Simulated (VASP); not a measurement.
# Na3In (Fm-3m) in VASP: notebook

Runs on Na3In. Level: PBEsol. Tasks: single point.

Everything below comes from runs of VASP 6.6.1. Logs are shortened: lines on timing, memory, paths and dates and some standing lists are left out, and cuts for length are marked.

### Step 1. The cell of the first run

The structure is cubic, space group Fm-3m (No. 225). The conventional cell has a = 7.512 Å, b = 7.512 Å, c = 7.512 Å, α = 90.00°, β = 90.00°, γ = 90.00°. Within 4.3 Å of Na (site symmetry -43m) lie 10 Na at 3.25 to 3.76 Å and 4 In at 3.25 Å. Na (site symmetry m-3m) has 8 Na at 3.25 Å and 6 In at 3.76 Å within 4.3 Å. In (site symmetry m-3m) has 14 Na at 3.25 to 3.76 Å within 4.3 Å.

### Step 2. Single point, PBEsol

File INCAR:

```
SYSTEM = Na3In
PREC = Accurate
ENCUT = 520
EDIFF = 1E-6
ISMEAR = 0
SIGMA = 0.15
LREAL = .FALSE.
LASPH = .TRUE.
NELM = 60
ALGO = Normal
ISIF = 2
LWAVE = .FALSE.
LCHARG = .FALSE.
GGA = PS
NBANDS = 25
```

File KPOINTS:

```
Automatic mesh
0
G
  5 5 5
  0 0 0
```

File POSCAR:

```
Na3In
1.0
    0.0000000000      3.7561968657      3.7561968657
    3.7561968657      0.0000000000      3.7561968657
    3.7561968657      3.7561968657      0.0000000000
Na In
3 1
Direct
    0.2500000000      0.2500000000      0.2500000000
    0.7500000000      0.7500000000      0.7500000000
    0.5000000000      0.5000000000      0.5000000000
    0.0000000000      0.0000000000      0.0000000000
```

Potentials or basis: VASP PAW PBE potentials, release 64 (Na_pv, In_d).

Started as:

```bash
cat potpaw_PBE.64/Na_pv/POTCAR potpaw_PBE.64/In_d/POTCAR > POTCAR
mpirun -np 1 vasp_std > vasp.out
```

OUTCAR:

```text
SYSTEM = Na3In
   PREC = Accurate
   ENCUT = 520
   EDIFF = 1E-6
   ISMEAR = 0
   LREAL = .FALSE.
   LASPH = .TRUE.
   NELM = 60
   ISIF = 2
   GGA = PS

 ion  position               nearest neighbor table
   1  0.250  0.250  0.250-   4 3.25   4 3.25   4 3.25   4 3.25
   2  0.750  0.750  0.750-   4 3.25   4 3.25   4 3.25   4 3.25
   3  0.500  0.500  0.500-
   4  0.000  0.000  0.000-   2 3.25   2 3.25   2 3.25   1 3.25   2 3.25   1 3.25   1 3.25   1 3.25

  LATTYP: Found a face centered cubic cell.
 ALAT       =     7.5123937314

  Lattice vectors:

 A1 = (   0.0000000000,   3.7561968657,   3.7561968657)
 A2 = (   3.7561968657,   0.0000000000,   3.7561968657)
 A3 = (   3.7561968657,   3.7561968657,   0.0000000000)

Analysis of symmetry for initial positions (statically):
=====================================================================
 Subroutine PRICEL returns:
 Original cell was already a primitive cell.

 Routine SETGRP: Setting up the symmetry group for a
 face centered cubic supercell.

 Subroutine GETGRP returns: Found 48 space group operations
 (whereof 48 operations were pure point group operations)
 out of a pool of 48 trial point group operations.

The static configuration has the point symmetry O_h .

Analysis of symmetry for dynamics (positions and initial velocities):
=====================================================================
 Subroutine PRICEL returns:
 Original cell was already a primitive cell.

 Routine SETGRP: Setting up the symmetry group for a
 face centered cubic supercell.

 Subroutine GETGRP returns: Found 48 space group operations
 (whereof 48 operations were pure point group operations)
 out of a pool of 48 trial point group operations.

The dynamic configuration has the point symmetry O_h .

 Subroutine INISYM returns: Found 48 space group operations
 (whereof 48 operations are pure point group operations),
 and found     1 'primitive' translations

----------------------------------------------------------------------------------------

                                     Primitive cell

  volume of cell :     105.9925

  direct lattice vectors                    reciprocal lattice vectors
     0.000000000  3.756196866  3.756196866    -0.133113364  0.133113364  0.133113364
     3.756196866  0.000000000  3.756196866     0.133113364 -0.133113364  0.133113364
     3.756196866  3.756196866  0.000000000     0.133113364  0.133113364 -0.133113364

[... 71 lines left out ...]
   NELM   =     60;   NELMIN=  2; NELMDL= -5     # of ELM steps
   EDIFF  = 0.1E-05   stopping-criterion for ELM
   LREAL  =      F    real-space projection
   EDIFFG = 0.1E-04   stopping-criterion for IOM
   NSW    =      0    number of steps for IOM
   IBRION =     -1    ionic relax: 0-MD 1-quasi-New 2-CG
   NFREE  =      0    steps in history (QN), initial steepest desc. (CG)
   ISIF   =      2    stress and relaxation
   ISYM   =      2    0-nonsym 1-usesym 2-fastsym
   POTIM  = 0.5000    time-step for ionic-motion
   TEBEG  =    0.0;   TEEND  =   0.0 temperature during run
   PSTRESS=    0.0 pullay stress
   NELECT =      34.0000    total number of electrons
   NUPDOWN=      -1.0000    fix difference up-down
   EMIN   =  10.00;   EMAX   =-10.00  energy-range for DOS
   EFERMI =   0.00;   METHOD = LEGACY
   ISMEAR =     0;   SIGMA  =   0.15  broadening in eV -4-tet -1-fermi 0-gaus
   EFERMI_NEDOS =   21; number of points for ismear=-14 and -15
   IALGO  =     38    algorithm
   IMIX   =      4    mixing-type and parameters
     AMIX     =   0.40;   BMIX     =  1.00
     AMIX_MAG =   1.60;   BMIX_MAG =  1.00
  volume/ion in A,a.u.               =      26.50       178.82
  Fermi-wavevector in a.u.,A,eV,Ry     =   1.120666  2.117751 17.087446  1.255892
  Thomas-Fermi vector in A             =   2.257314
   LORBIT       =      0    0 simple, 1 ext, 2 COOP (PROOUT), +10 PAW based schemes
   GGA     = PS    functional components
   LHFCALC =     F    Hartree Fock is set to
   AEXX    =    0.0000 exact exchange contribution
   IVDW    =     0    specifies the selected vdW correction
   LEPSILON=     F    determine dielectric tensor
   LRPA    =     F    only Hartree local field effects (RPA)
 non-spin polarized calculation
 Gauss-broadening in eV      SIGMA  =   0.15
  energy-cutoff  :      520.00
  volume of cell :      105.99
 maximum number of plane-waves:      2869
   NGX = 19   NGY = 19   NGZ = 19

 number of electron      33.9999994 magnetization

 Free energy of the ion-electron system (eV)
  ---------------------------------------------------
  ext. energy  EPLUGINS =         0.00000000
  ---------------------------------------------------
  free energy    TOTEN  =        -7.33365481 eV

  energy without entropy =       -7.30318452  energy(sigma->0) =       -7.31841967

 E-fermi :   2.4664     XC(G=0):  -8.1929

 val. band max:        2.4631086666   @ k =  -0.4000   0.4000   0.0000
 cond. band min:       2.7931861701   @ k =   0.4000   0.2000   0.0000
 fundamental gap:      0.3300775035
 Fermi energy:         2.4663581942

 k-point     1 :       0.0000    0.0000    0.0000
  band No.  band energies     occupation
      1     -22.0381      2.00000
      2     -22.0381      2.00000
      3     -22.0381      2.00000
      4     -21.6273      2.00000
      5     -21.6273      2.00000
      6     -21.6273      2.00000
[... 269 lines left out ...]
     24       9.2158      0.00000
     25      10.5863      0.00000

------------------------ aborting loop because EDIFF is reached ----------------------------------------

  FORCE on cell =-STRESS in cart. coord.  units (eV):
  Direction    XX          YY          ZZ          XY          YZ          ZX
  --------------------------------------------------------------------------------------
  -------------------------------------------------------------------------------------
  Total        1.0632716      1.0632716      1.0632716     -0.0000000      0.0000000     -0.0000000
  in kB       16.0723641     16.0723641     16.0723641     -0.0000000      0.0000000     -0.0000000
  external PRESSURE =      16.0723641 kB  Pullay stress =       0.0000000 kB

 VOLUME and BASIS-vectors are now :
 -----------------------------------------------------------------------------
  energy-cutoff  :      520.00
  volume of cell :      105.99
      direct lattice vectors                 reciprocal lattice vectors
     0.000000000  3.756196866  3.756196866    -0.133113364  0.133113364  0.133113364
     3.756196866  0.000000000  3.756196866     0.133113364 -0.133113364  0.133113364
     3.756196866  3.756196866  0.000000000     0.133113364  0.133113364 -0.133113364

 POSITION                                       TOTAL-FORCE (eV/Angst)
 -----------------------------------------------------------------------------------
      1.87810      1.87810      1.87810        -0.000000     -0.000000     -0.000000
      5.63430      5.63430      5.63430         0.000000      0.000000      0.000000
      3.75620      3.75620      3.75620         0.000000      0.000000     -0.000000
      0.00000      0.00000      0.00000         0.000000      0.000000     -0.000000
 -----------------------------------------------------------------------------------
    total drift:                               -0.000000      0.000000      0.000000

  FREE ENERGIE OF THE ION-ELECTRON SYSTEM (eV)
  ---------------------------------------------------
  free  energy   TOTEN  =        -7.3336548122 eV

  energy  without entropy=       -7.3031845192  energy(sigma->0) =       -7.31841967
```

stdout:

```text
POSCAR found type information on POSCAR NaIn
 POSCAR found :  2 types and       4 ions
 scaLAPACK will be used
 -----------------------------------------------------------------------------
|                                                                             |
|                                                                             |
|     You enforced a specific xc type in the INCAR file but a different       |
|     I HOPE YOU KNOW WHAT YOU ARE DOING!                                     |
|                                                                             |
 -----------------------------------------------------------------------------

 LDA part: xc-table for (Slater+PW92), standard interpolation
 POSCAR, INCAR and KPOINTS ok, starting setup
 FFT: planning ... GRIDC
 FFT: planning ... GRID_SOFT
 FFT: planning ... GRID
 WAVECAR not read
 entering main loop
```

Run time: 34 s. Hardware: 1 thread of AMD EPYC 7R13, shared host; peak memory 0.21 GiB.

What came out:

```
Free energy            : -7.3337 eV
Pressure               : 1.6 GPa
Band gap on the k mesh : zero (bands 17 and 18 overlap by 1.74 eV)
```

Levels at points of the mesh, in eV from the Fermi level:
| k point | band 15 | band 16 | band 17 | band 18 | band 19 | band 20 |
| --- | --- | --- | --- | --- | --- | --- |
| (0.00, 0.00, 0.00) | -6.07 | 1.31 | 1.31 | 1.31 | 1.87 | 3.69 |

Caveat: the PAW data sets were made with another functional, which shifts forces and pressure a little; spin-orbit coupling is left out, which moves the levels of the heavy elements.

### Step 3. Single point, PBEsol

This run uses another cell than the first one, of 27.23 Å³/atom.

File INCAR:

```
SYSTEM = Na3In
ALGO     = Normal         ! electronic algorithm
EDIFF    = 1E-6           ! SCF threshold, eV
ENCUT    = 520            ! plane-wave cutoff, eV
GGA      = PS             ! functional
ISIF     = 2              ! what is computed and relaxed
ISMEAR   = 0              ! smearing method
LASPH    = .True.         ! aspherical terms in the spheres
LCHARG   = .False.        ! write CHGCAR
LREAL    = .False.        ! projectors in reciprocal space
LWAVE    = .False.        ! write WAVECAR
NBANDS   = 25             ! bands
NELM     = 60             ! most SCF steps
PREC     = Accurate       ! precision mode
SIGMA    = 0.15           ! smearing width, eV
```

File KPOINTS:

```
k-points
0
Gamma
  5 5 5
  0 0 0
```

File POSCAR:

```
Na3In
1.0
    0.0000000000      3.7906593125      3.7906593125
    3.7906593125      0.0000000000      3.7906593125
    3.7906593125      3.7906593125      0.0000000000
Na In
3 1
Direct
    0.2500000000      0.2500000000      0.2500000000
    0.7500000000      0.7500000000      0.7500000000
    0.5000000000      0.5000000000      0.5000000000
    0.0000000000      0.0000000000      0.0000000000
```

Potentials or basis: VASP PAW PBE potentials, release 64 (Na_pv, In_d).

Started as:

```bash
cat potpaw_PBE.64/Na_pv/POTCAR potpaw_PBE.64/In_d/POTCAR > POTCAR
mpirun -np 1 vasp_std > vasp.out
```

Wall time 34 s (1 thread of AMD EPYC 7R13, shared host); peak memory 0.21 GiB.

It converged, with:

| Item | Value |
| --- | --- |
| Free energy | -7.3576 eV |
| Pressure | 1.0 GPa |
| Band gap on the k mesh | zero (bands 17 and 18 overlap by 1.71 eV) |

Levels at points of the mesh, in eV from the Fermi level:
```
           k point  band 14  band 15  band 16  band 17  band 18  band 19  band 20  band 21
(0.00, 0.00, 0.00)   -14.18    -6.00     1.29     1.29     1.29     1.72     3.63     3.63
```

Caveat: the PAW data sets were made with another functional, which shifts forces and pressure a little; spin-orbit coupling is left out, which moves the levels of the heavy elements.

### Step 4. Single point, PBEsol

This run uses another cell than the first one, of 27.97 Å³/atom.

File INCAR:

```
SYSTEM = Na3In
ALGO = Normal
EDIFF = 1E-6
ENCUT = 520
GGA = PS
ISIF = 2
ISMEAR = 0
LASPH = .TRUE.
LCHARG = .TRUE.
LELF = .TRUE.
LREAL = .FALSE.
LVHAR = .TRUE.
LWAVE = .FALSE.
NBANDS = 25
NELM = 100
PREC = Accurate
SIGMA = 0.15
```

File KPOINTS:

```
k-points
0
G
  5 5 5
  0 0 0
```

File POSCAR:

```
Na3In
1.0
    0.0000000000      3.8245062758      3.8245062758
    3.8245062758      0.0000000000      3.8245062758
    3.8245062758      3.8245062758      0.0000000000
Na In
3 1
Direct
    0.2500000000      0.2500000000      0.2500000000
    0.7500000000      0.7500000000      0.7500000000
    0.5000000000      0.5000000000      0.5000000000
    0.0000000000      0.0000000000      0.0000000000
```

Started as:

```bash
cat potpaw_PBE.64/Na_pv/POTCAR potpaw_PBE.64/In_d/POTCAR > POTCAR
mpirun -np 1 vasp_std > vasp.out
```

Run time: 41 s. Hardware: 1 thread of AMD EPYC 7R13, shared host; peak memory 0.21 GiB.

It converged, with:

- Free energy: -7.3722 eV
- Pressure: 0.6 GPa
- Band gap on the k mesh: zero (bands 17 and 18 overlap by 1.68 eV)

Levels at points of the mesh, in eV from the Fermi level:
```csv
k point,band 15,band 16,band 17,band 18,band 19,band 20
"(0.00, 0.00, 0.00)",-5.93,1.26,1.26,1.26,1.59,3.58
```

Caveat: the PAW data sets were made with another functional, which shifts forces and pressure a little; spin-orbit coupling is left out, which moves the levels of the heavy elements.

### Step 5. Single point, PBEsol

This run uses another cell than the first one, of 28.71 Å³/atom.

File INCAR:

```
ALGO = Normal
EDIFF = 1E-6
ENCUT = 520
GGA = PS
ISIF = 2
ISMEAR = 0
LASPH = True
LCHARG = False
LREAL = False
LWAVE = False
NBANDS = 25
NELM = 60
PREC = Accurate
SIGMA = 0.15
```

File KPOINTS:

```
k-points
0
Gamma
  5 5 5
```

File POSCAR:

```
Na3In
1.0
    0.0000000000      3.8577645215      3.8577645215
    3.8577645215      0.0000000000      3.8577645215
    3.8577645215      3.8577645215      0.0000000000
Na In
3 1
Direct
    0.2500000000      0.2500000000      0.2500000000
    0.7500000000      0.7500000000      0.7500000000
    0.5000000000      0.5000000000      0.5000000000
    0.0000000000      0.0000000000      0.0000000000
```

Potentials or basis: VASP PAW PBE potentials, release 64 (Na_pv, In_d).

Started as:

```bash
cat potpaw_PBE.64/Na_pv/POTCAR potpaw_PBE.64/In_d/POTCAR > POTCAR
mpirun -np 1 vasp_std > vasp.out
```

OUTCAR:

```text
EDIFF = 1E-6
   ENCUT = 520
   GGA = PS
   ISIF = 2
   ISMEAR = 0
   LASPH = True
   LREAL = False
   NELM = 60
   PREC = Accurate

 ion  position               nearest neighbor table
   1  0.250  0.250  0.250-   4 3.34   4 3.34   4 3.34   4 3.34
   2  0.750  0.750  0.750-   4 3.34   4 3.34   4 3.34   4 3.34
   3  0.500  0.500  0.500-
   4  0.000  0.000  0.000-   2 3.34   2 3.34   2 3.34   1 3.34   2 3.34   1 3.34   1 3.34   1 3.34

  LATTYP: Found a face centered cubic cell.
[... 461 lines left out ...]
  FORCE on cell =-STRESS in cart. coord.  units (eV):
  Direction    XX          YY          ZZ          XY          YZ          ZX
  --------------------------------------------------------------------------------------
  -------------------------------------------------------------------------------------
  Total        0.1171104      0.1171104      0.1171104     -0.0000000      0.0000000     -0.0000000
  in kB        1.6340628      1.6340628      1.6340628     -0.0000000      0.0000000     -0.0000000
  external PRESSURE =       1.6340628 kB  Pullay stress =       0.0000000 kB

 VOLUME and BASIS-vectors are now :
 -----------------------------------------------------------------------------
  energy-cutoff  :      520.00
  volume of cell :      114.83
      direct lattice vectors                 reciprocal lattice vectors
     0.000000000  3.857764522  3.857764522    -0.129608740  0.129608740  0.129608740
     3.857764522  0.000000000  3.857764522     0.129608740 -0.129608740  0.129608740
     3.857764522  3.857764522  0.000000000     0.129608740  0.129608740 -0.129608740

 POSITION                                       TOTAL-FORCE (eV/Angst)
 -----------------------------------------------------------------------------------
      1.92888      1.92888      1.92888         0.000000      0.000000      0.000000
      5.78665      5.78665      5.78665        -0.000000     -0.000000     -0.000000
      3.85776      3.85776      3.85776        -0.000000     -0.000000     -0.000000
      0.00000      0.00000      0.00000        -0.000000     -0.000000     -0.000000
 -----------------------------------------------------------------------------------
    total drift:                               -0.000000     -0.000000      0.000000

  FREE ENERGIE OF THE ION-ELECTRON SYSTEM (eV)
  ---------------------------------------------------
  free  energy   TOTEN  =        -7.3787006711 eV

  energy  without entropy=       -7.3478756679  energy(sigma->0) =       -7.36328817
```

stdout:

```text
POSCAR found type information on POSCAR NaIn
 POSCAR found :  2 types and       4 ions
 scaLAPACK will be used
 -----------------------------------------------------------------------------
|                                                                             |
|                                                                             |
|     You enforced a specific xc type in the INCAR file but a different       |
|     I HOPE YOU KNOW WHAT YOU ARE DOING!                                     |
|                                                                             |
 -----------------------------------------------------------------------------

 LDA part: xc-table for (Slater+PW92), standard interpolation
 POSCAR, INCAR and KPOINTS ok, starting setup
 FFT: planning ... GRIDC
 FFT: planning ... GRID_SOFT
 FFT: planning ... GRID
 WAVECAR not read
 entering main loop
```

Run time: 48 s. Hardware: 1 thread of AMD EPYC 7R13, shared host; peak memory 0.22 GiB.

What came out:

```
Free energy            : -7.3787 eV
Pressure               : 0.2 GPa
Band gap on the k mesh : zero (bands 17 and 18 overlap by 1.66 eV)
```

Caveat: the PAW data sets were made with another functional, which shifts forces and pressure a little; spin-orbit coupling is left out, which moves the levels of the heavy elements.

### Step 6. Single point, PBEsol

This run uses another cell than the first one, of 29.44 Å³/atom.

File INCAR:

```
SYSTEM = Na3In
ALGO = Normal ; EDIFF = 1E-7
ENCUT = 520 ; GGA = PS
ISIF = 2 ; ISMEAR = 0
LASPH = .True. ; LCHARG = .False.
LREAL = .False. ; LWAVE = .False.
NBANDS = 25 ; NELM = 80
PREC = Accurate ; SIGMA = 0.15
```

File KPOINTS:

```
k-points
0
Gamma
  5 5 5
  0 0 0
```

File POSCAR:

```
Na3In
1.0
    0.0000000000      3.8904590000      3.8904590000
    3.8904590000      0.0000000000      3.8904590000
    3.8904590000      3.8904590000      0.0000000000
Na In
3 1
Direct
    0.2500000000      0.2500000000      0.2500000000
    0.7500000000      0.7500000000      0.7500000000
    0.5000000000      0.5000000000      0.5000000000
    0.0000000000      0.0000000000      0.0000000000
```

Potentials or basis: VASP PAW PBE potentials, release 64 (Na_pv, In_d).

Started as:

```bash
cat potpaw_PBE.64/Na_pv/POTCAR potpaw_PBE.64/In_d/POTCAR > POTCAR
mpirun -np 1 vasp_std > vasp.out
```

It took 50 s on 1 thread of AMD EPYC 7R13, shared host; peak memory 0.22 GiB.

The run converged. Its results:

```yaml
Free_energy: -7.3779 eV
Pressure: -0.2 GPa
Band_gap_on_the_k_mesh: zero (bands 17 and 18 overlap by 1.63 eV)
```

Levels at points of the mesh, in eV from the Fermi level:
```tsv
k point	band 13	band 14	band 15	band 16	band 17	band 18	band 19	band 20	band 21	band 22
(0.00, 0.00, 0.00)	-14.20	-14.20	-5.80	1.22	1.22	1.22	1.34	3.47	3.47	3.47
```

Caveat: the PAW data sets were made with another functional, which shifts forces and pressure a little; spin-orbit coupling is left out, which moves the levels of the heavy elements.

### Step 7. The runs side by side

| cell | gap on the mesh (eV) | pressure (GPa) |
| --- | --- | --- |
| a = 5.312 Å, angles 60.0°, 4 atoms | none | 1.6 |
| a = 5.361 Å, angles 60.0°, 4 atoms | none | 1.0 |
| a = 5.409 Å, angles 60.0°, 4 atoms | none | 0.6 |
| a = 5.456 Å, angles 60.0°, 4 atoms | none | 0.2 |
| a = 5.502 Å, angles 60.0°, 4 atoms | none | -0.2 |

Alike in all rows: task single point; level PBEsol; potentials or basis VASP PAW PBE potentials, release 64 (Na_pv, In_d); no spin polarisation; k mesh 5 × 5 × 5; cutoff (eV) 520; smearing gaussian 0.15 eV.

Caveats: the PAW data sets were made with another functional, which shifts forces and pressure a little; spin-orbit coupling is left out, which moves the levels of the heavy elements.

Total energies depend on the potentials used, so only differences within one code and one set of settings carry meaning.
